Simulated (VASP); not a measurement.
# LiAlAu (P6_3/mmc) in VASP: single point with r2SCAN

Aim: the single point of LiAlAu with r2SCAN.

Program: VASP 6.6.1. These are calculated values, not measurements. Logs are shortened: lines on timing, memory, paths and dates and some standing lists are left out, and cuts for length are marked.

## 1. The cell of the first run

The structure is hexagonal, space group P6_3/mmc (No. 194). Conventional cell: a = 4.368 Å, b = 4.368 Å, c = 5.540 Å, α = 90.00°, β = 90.00°, γ = 120.00°. Li (site symmetry -6m2) has 5 Al at 2.52 to 2.77 Å and 6 Au at 2.88 Å within 3.3 Å. Al (site symmetry -6m2) has 5 Li at 2.52 to 2.77 Å and 6 Au at 2.88 Å within 3.3 Å. Au (site symmetry -3m) has 2 Au at 2.77 Å and 6 Li at 2.88 Å and 6 Al at 2.88 Å within 3.7 Å.

## 2. Single point, r2SCAN

POSCAR reads:

```
LiAlAu
1.0
    4.3678322300      0.0000000000      0.0000000000
   -2.1839161100      3.7826536700      0.0000000000
    0.0000000000      0.0000000000      5.5397570000
Li Al Au
2 2 2
Direct
    0.3333333302      0.6666666711      0.7500000000
    0.6666666698      0.3333333289      0.2500000000
    0.3333333302      0.6666666711      0.2500000000
    0.6666666698      0.3333333289      0.7500000000
    0.0000000000      0.0000000000      0.0000000000
    0.0000000000      0.0000000000      0.5000000000
```

INCAR.step1 reads:

```
PREC     = Accurate       # precision mode
ENCUT    = 520            # plane-wave cutoff, eV
ISMEAR   = 1              # smearing method
SIGMA    = 0.1            # smearing width, eV
LREAL    = F              # projectors in reciprocal space
LASPH    = T              # aspherical terms in the spheres
NELM     = 60             # most SCF steps
NBANDS   = 26             # bands
GGA      = PE             # functional
ALGO     = Normal         # electronic algorithm
EDIFF    = 1E-4           # SCF threshold, eV
LWAVE    = T              # write WAVECAR
LCHARG   = F              # write CHGCAR
```

INCAR.step2 reads:

```
PREC     = Accurate       # precision mode
ENCUT    = 520            # plane-wave cutoff, eV
EDIFF    = 1E-6           # SCF threshold, eV
ISMEAR   = 1              # smearing method
SIGMA    = 0.1            # smearing width, eV
LREAL    = F              # projectors in reciprocal space
LASPH    = T              # aspherical terms in the spheres
NELM     = 60             # most SCF steps
ALGO     = Normal         # electronic algorithm
ISIF     = 2              # what is computed and relaxed
LWAVE    = F              # write WAVECAR
LCHARG   = T              # write CHGCAR
METAGGA  = R2SCAN         # meta-GGA
LMIXTAU  = T            
LELF     = T              # ELF
LVHAR    = T            
NBANDS   = 26             # bands
ISTART   = 1
```

KPOINTS reads:

```
regular mesh
0
Gamma
  4 4 3
```

Potentials or basis: VASP PAW PBE potentials, release 64 (Li_sv, Al, Au).

The run is started by

```
> cat potpaw_PBE.64/Li_sv/POTCAR potpaw_PBE.64/Al/POTCAR potpaw_PBE.64/Au/POTCAR > POTCAR
> cp INCAR.step1 INCAR
> mpirun -np 1 vasp_std > vasp.out
> cp INCAR.step2 INCAR
> mpirun -np 1 vasp_std > vasp.out
```

OUTCAR:

```text
PREC = Accurate
   ENCUT = 520
   EDIFF = 1E-6
   ISMEAR = 1
   LREAL = F
   LASPH = T
   NELM = 60
   ISIF = 2
   METAGGA = R2SCAN
   ISTART = 1

 ion  position               nearest neighbor table
   1  0.333  0.667  0.750-   4 2.52   4 2.52   4 2.52   3 2.77   3 2.77   5 2.88   6 2.88   6 2.88
                             5 2.88   6 2.88   5 2.88
   2  0.667  0.333  0.250-   3 2.52   3 2.52   3 2.52   4 2.77   4 2.77   5 2.88   6 2.88   5 2.88
                             6 2.88   5 2.88   6 2.88
   3  0.333  0.667  0.250-   2 2.52   2 2.52   2 2.52   1 2.77   1 2.77   5 2.88   6 2.88   6 2.88
                             5 2.88   6 2.88   5 2.88
   4  0.667  0.333  0.750-   1 2.52   1 2.52   1 2.52   2 2.77   2 2.77   5 2.88   6 2.88   5 2.88
                             6 2.88   5 2.88   6 2.88
   5  0.000  0.000  0.000-   6 2.77   6 2.77   3 2.88   4 2.88   1 2.88   2 2.88   2 2.88   4 2.88
                             1 2.88   3 2.88   2 2.88   4 2.88   1 2.88   3 2.88
   6  0.000  0.000  0.500-   5 2.77   5 2.77   3 2.88   4 2.88   1 2.88   2 2.88   2 2.88   4 2.88
                             1 2.88   3 2.88   2 2.88   4 2.88   1 2.88   3 2.88

  LATTYP: Found a hexagonal cell.
 ALAT       =     4.3678322300
 C/A-ratio  =     1.2683081007

  Lattice vectors:

 A1 = (   4.3678322300,   0.0000000000,   0.0000000000)
 A2 = (  -2.1839161100,   3.7826536700,   0.0000000000)
 A3 = (   0.0000000000,   0.0000000000,   5.5397570000)

Analysis of symmetry for initial positions (statically):
=====================================================================
 Subroutine PRICEL returns:
 Original cell was already a primitive cell.

 Routine SETGRP: Setting up the symmetry group for a
 hexagonal supercell.

 Subroutine GETGRP returns: Found 24 space group operations
 (whereof 12 operations were pure point group operations)
 out of a pool of 24 trial point group operations.

The static configuration has the point symmetry D_3d.
 The point group associated with its full space group is D_6h.

Analysis of symmetry for dynamics (positions and initial velocities):
=====================================================================
 Subroutine PRICEL returns:
 Original cell was already a primitive cell.

 Routine SETGRP: Setting up the symmetry group for a
 hexagonal supercell.

 Subroutine GETGRP returns: Found 24 space group operations
 (whereof 12 operations were pure point group operations)
 out of a pool of 24 trial point group operations.

The dynamic configuration has the point symmetry D_3d.
 The point group associated with its full space group is D_6h.

 Subroutine INISYM returns: Found 24 space group operations
 (whereof 12 operations are pure point group operations),
[... 92 lines left out ...]
   NFREE  =      0    steps in history (QN), initial steepest desc. (CG)
   ISIF   =      2    stress and relaxation
   ISYM   =      2    0-nonsym 1-usesym 2-fastsym
   POTIM  = 0.5000    time-step for ionic-motion
   TEBEG  =    0.0;   TEEND  =   0.0 temperature during run
   PSTRESS=    0.0 pullay stress
   NELECT =      34.0000    total number of electrons
   NUPDOWN=      -1.0000    fix difference up-down
   EMIN   =  10.00;   EMAX   =-10.00  energy-range for DOS
   EFERMI =   0.00;   METHOD = LEGACY
   ISMEAR =     1;   SIGMA  =   0.10  broadening in eV -4-tet -1-fermi 0-gaus
   EFERMI_NEDOS =   21; number of points for ismear=-14 and -15
   IALGO  =     38    algorithm
   IMIX   =      4    mixing-type and parameters
     AMIX     =   0.40;   BMIX     =  1.00
     AMIX_MAG =   1.60;   BMIX_MAG =  1.00
  volume/ion in A,a.u.               =      15.25       102.94
  Fermi-wavevector in a.u.,A,eV,Ry     =   1.176838  2.223902 18.843360  1.384948
  Thomas-Fermi vector in A             =   2.313195
   LORBIT       =      0    0 simple, 1 ext, 2 COOP (PROOUT), +10 PAW based schemes
   METAGGA = R2SCAN    functional components
   LHFCALC =     F    Hartree Fock is set to
   AEXX    =    0.0000 exact exchange contribution
   IVDW    =     0    specifies the selected vdW correction
   LEPSILON=     F    determine dielectric tensor
   LRPA    =     F    only Hartree local field effects (RPA)
 non-spin polarized calculation
 Methfessel and Paxton  Order N= 1 SIGMA  =   0.10
  energy-cutoff  :      520.00
  volume of cell :       91.53
 maximum number of plane-waves:      2472
   NGX = 17   NGY = 17   NGZ = 21

 number of electron      33.9999992 magnetization

 Free energy of the ion-electron system (eV)
  ---------------------------------------------------
  ext. energy  EPLUGINS =         0.00000000
  ---------------------------------------------------
  free energy    TOTEN  =      -121.50323306 eV

  energy without entropy =     -121.49731067  energy(sigma->0) =     -121.50125893

 E-fermi :   7.2433     XC(G=0): -11.5211

 val. band max:        7.2228068432   @ k =   0.2500   0.0000   0.3333
 cond. band min:       7.4252228282   @ k =   0.0000   0.0000   0.3333
 fundamental gap:      0.2024159851
 Fermi energy:         7.2432624394

 k-point     1 :       0.0000    0.0000    0.0000
  band No.  band energies     occupation
      1     -40.5265      2.00000
      2     -40.5242      2.00000
      3      -2.8374      2.00000
      4       0.2796      2.00000
      5       0.7279      2.00000
      6       0.8103      2.00000
[... 221 lines left out ...]
     25      14.2370      0.00000
     26      15.2424      0.00000

------------------------ aborting loop because EDIFF is reached ----------------------------------------

  FORCE on cell =-STRESS in cart. coord.  units (eV):
  Direction    XX          YY          ZZ          XY          YZ          ZX
  --------------------------------------------------------------------------------------
  -------------------------------------------------------------------------------------
  Total       -1.5357834     -1.5357834     -4.1253679     -0.0000000      0.0000000     -0.0000000
  in kB      -26.8835923    -26.8835922    -72.2137700     -0.0000000      0.0000000     -0.0000000
  external PRESSURE =     -41.9936515 kB  Pullay stress =       0.0000000 kB

 VOLUME and BASIS-vectors are now :
 -----------------------------------------------------------------------------
  energy-cutoff  :      520.00
  volume of cell :       91.53
      direct lattice vectors                 reciprocal lattice vectors
     4.367832230  0.000000000  0.000000000     0.228946523  0.132182336  0.000000000
    -2.183916110  3.782653670  0.000000000     0.000000000  0.264364673  0.000000000
     0.000000000  0.000000000  5.539757000     0.000000000  0.000000000  0.180513333

 POSITION                                       TOTAL-FORCE (eV/Angst)
 -----------------------------------------------------------------------------------
     -0.00000      2.52177      4.15482         0.000000     -0.000000      0.000000
      2.18392      1.26088      1.38494        -0.000000      0.000000      0.000000
     -0.00000      2.52177      1.38494         0.000000     -0.000000      0.000000
      2.18392      1.26088      4.15482         0.000000      0.000000      0.000000
      0.00000      0.00000      0.00000         0.000000     -0.000000      0.000000
      0.00000      0.00000      2.76988         0.000000     -0.000000      0.000000
 -----------------------------------------------------------------------------------
    total drift:                               -0.000003      0.000001      0.000000

  FREE ENERGIE OF THE ION-ELECTRON SYSTEM (eV)
  ---------------------------------------------------
  free  energy   TOTEN  =      -121.5032330563 eV

  energy  without entropy=     -121.4973106688  energy(sigma->0) =     -121.50125893
```

OSZICAR.step1:

```text
N       E                     dE             d eps       ncg     rms          rms(c)
DAV:   1     0.172092532650E+03    0.17209E+03   -0.15189E+04   424   0.127E+03
DAV:   2    -0.984714575592E+01   -0.18194E+03   -0.17060E+03   450   0.275E+02
DAV:   3    -0.222878009921E+02   -0.12441E+02   -0.12283E+02   664   0.518E+01
DAV:   4    -0.227371233676E+02   -0.44932E+00   -0.44562E+00   600   0.105E+01
DAV:   5    -0.227456525892E+02   -0.85292E-02   -0.85269E-02   540   0.133E+00    0.122E+01
DAV:   6    -0.200685383467E+02    0.26771E+01   -0.13263E+01   484   0.259E+01    0.839E+00
DAV:   7    -0.198945013494E+02    0.17404E+00   -0.75869E-01   438   0.628E+00    0.380E+00
DAV:   8    -0.198450188184E+02    0.49483E-01   -0.81844E-02   462   0.136E+00    0.778E-01
DAV:   9    -0.198404052857E+02    0.46135E-02   -0.10951E-02   476   0.787E-01    0.251E-01
DAV:  10    -0.198403185744E+02    0.86711E-04   -0.55341E-04   500   0.132E-01
   1 F= -.19840319E+02 E0= -.19837779E+02  d E =-.761724E-02
```

It took 2.9 min on 1 thread of Intel Xeon 8259CL, shared host; peak memory 0.21 GiB.

What came out:

* Free energy: -121.5032 eV
* Band gap on the k mesh: zero (bands 17 and 18 overlap by 2.62 eV)

Caveat: the k points lie up to 0.42 Å⁻¹ apart, too coarse for converged energies and pressures of a metal; the cutoff is under 1.25 times the usual one of these potentials, so pressure, stress and relaxed cells hold a basis-set (Pulay) error; the PAW data sets were made with another functional, which shifts forces and pressure a little; spin-orbit coupling is left out, which moves the levels of the heavy elements.

The gap in the log of VASP goes by the Fermi energy; the results here count the filled bands.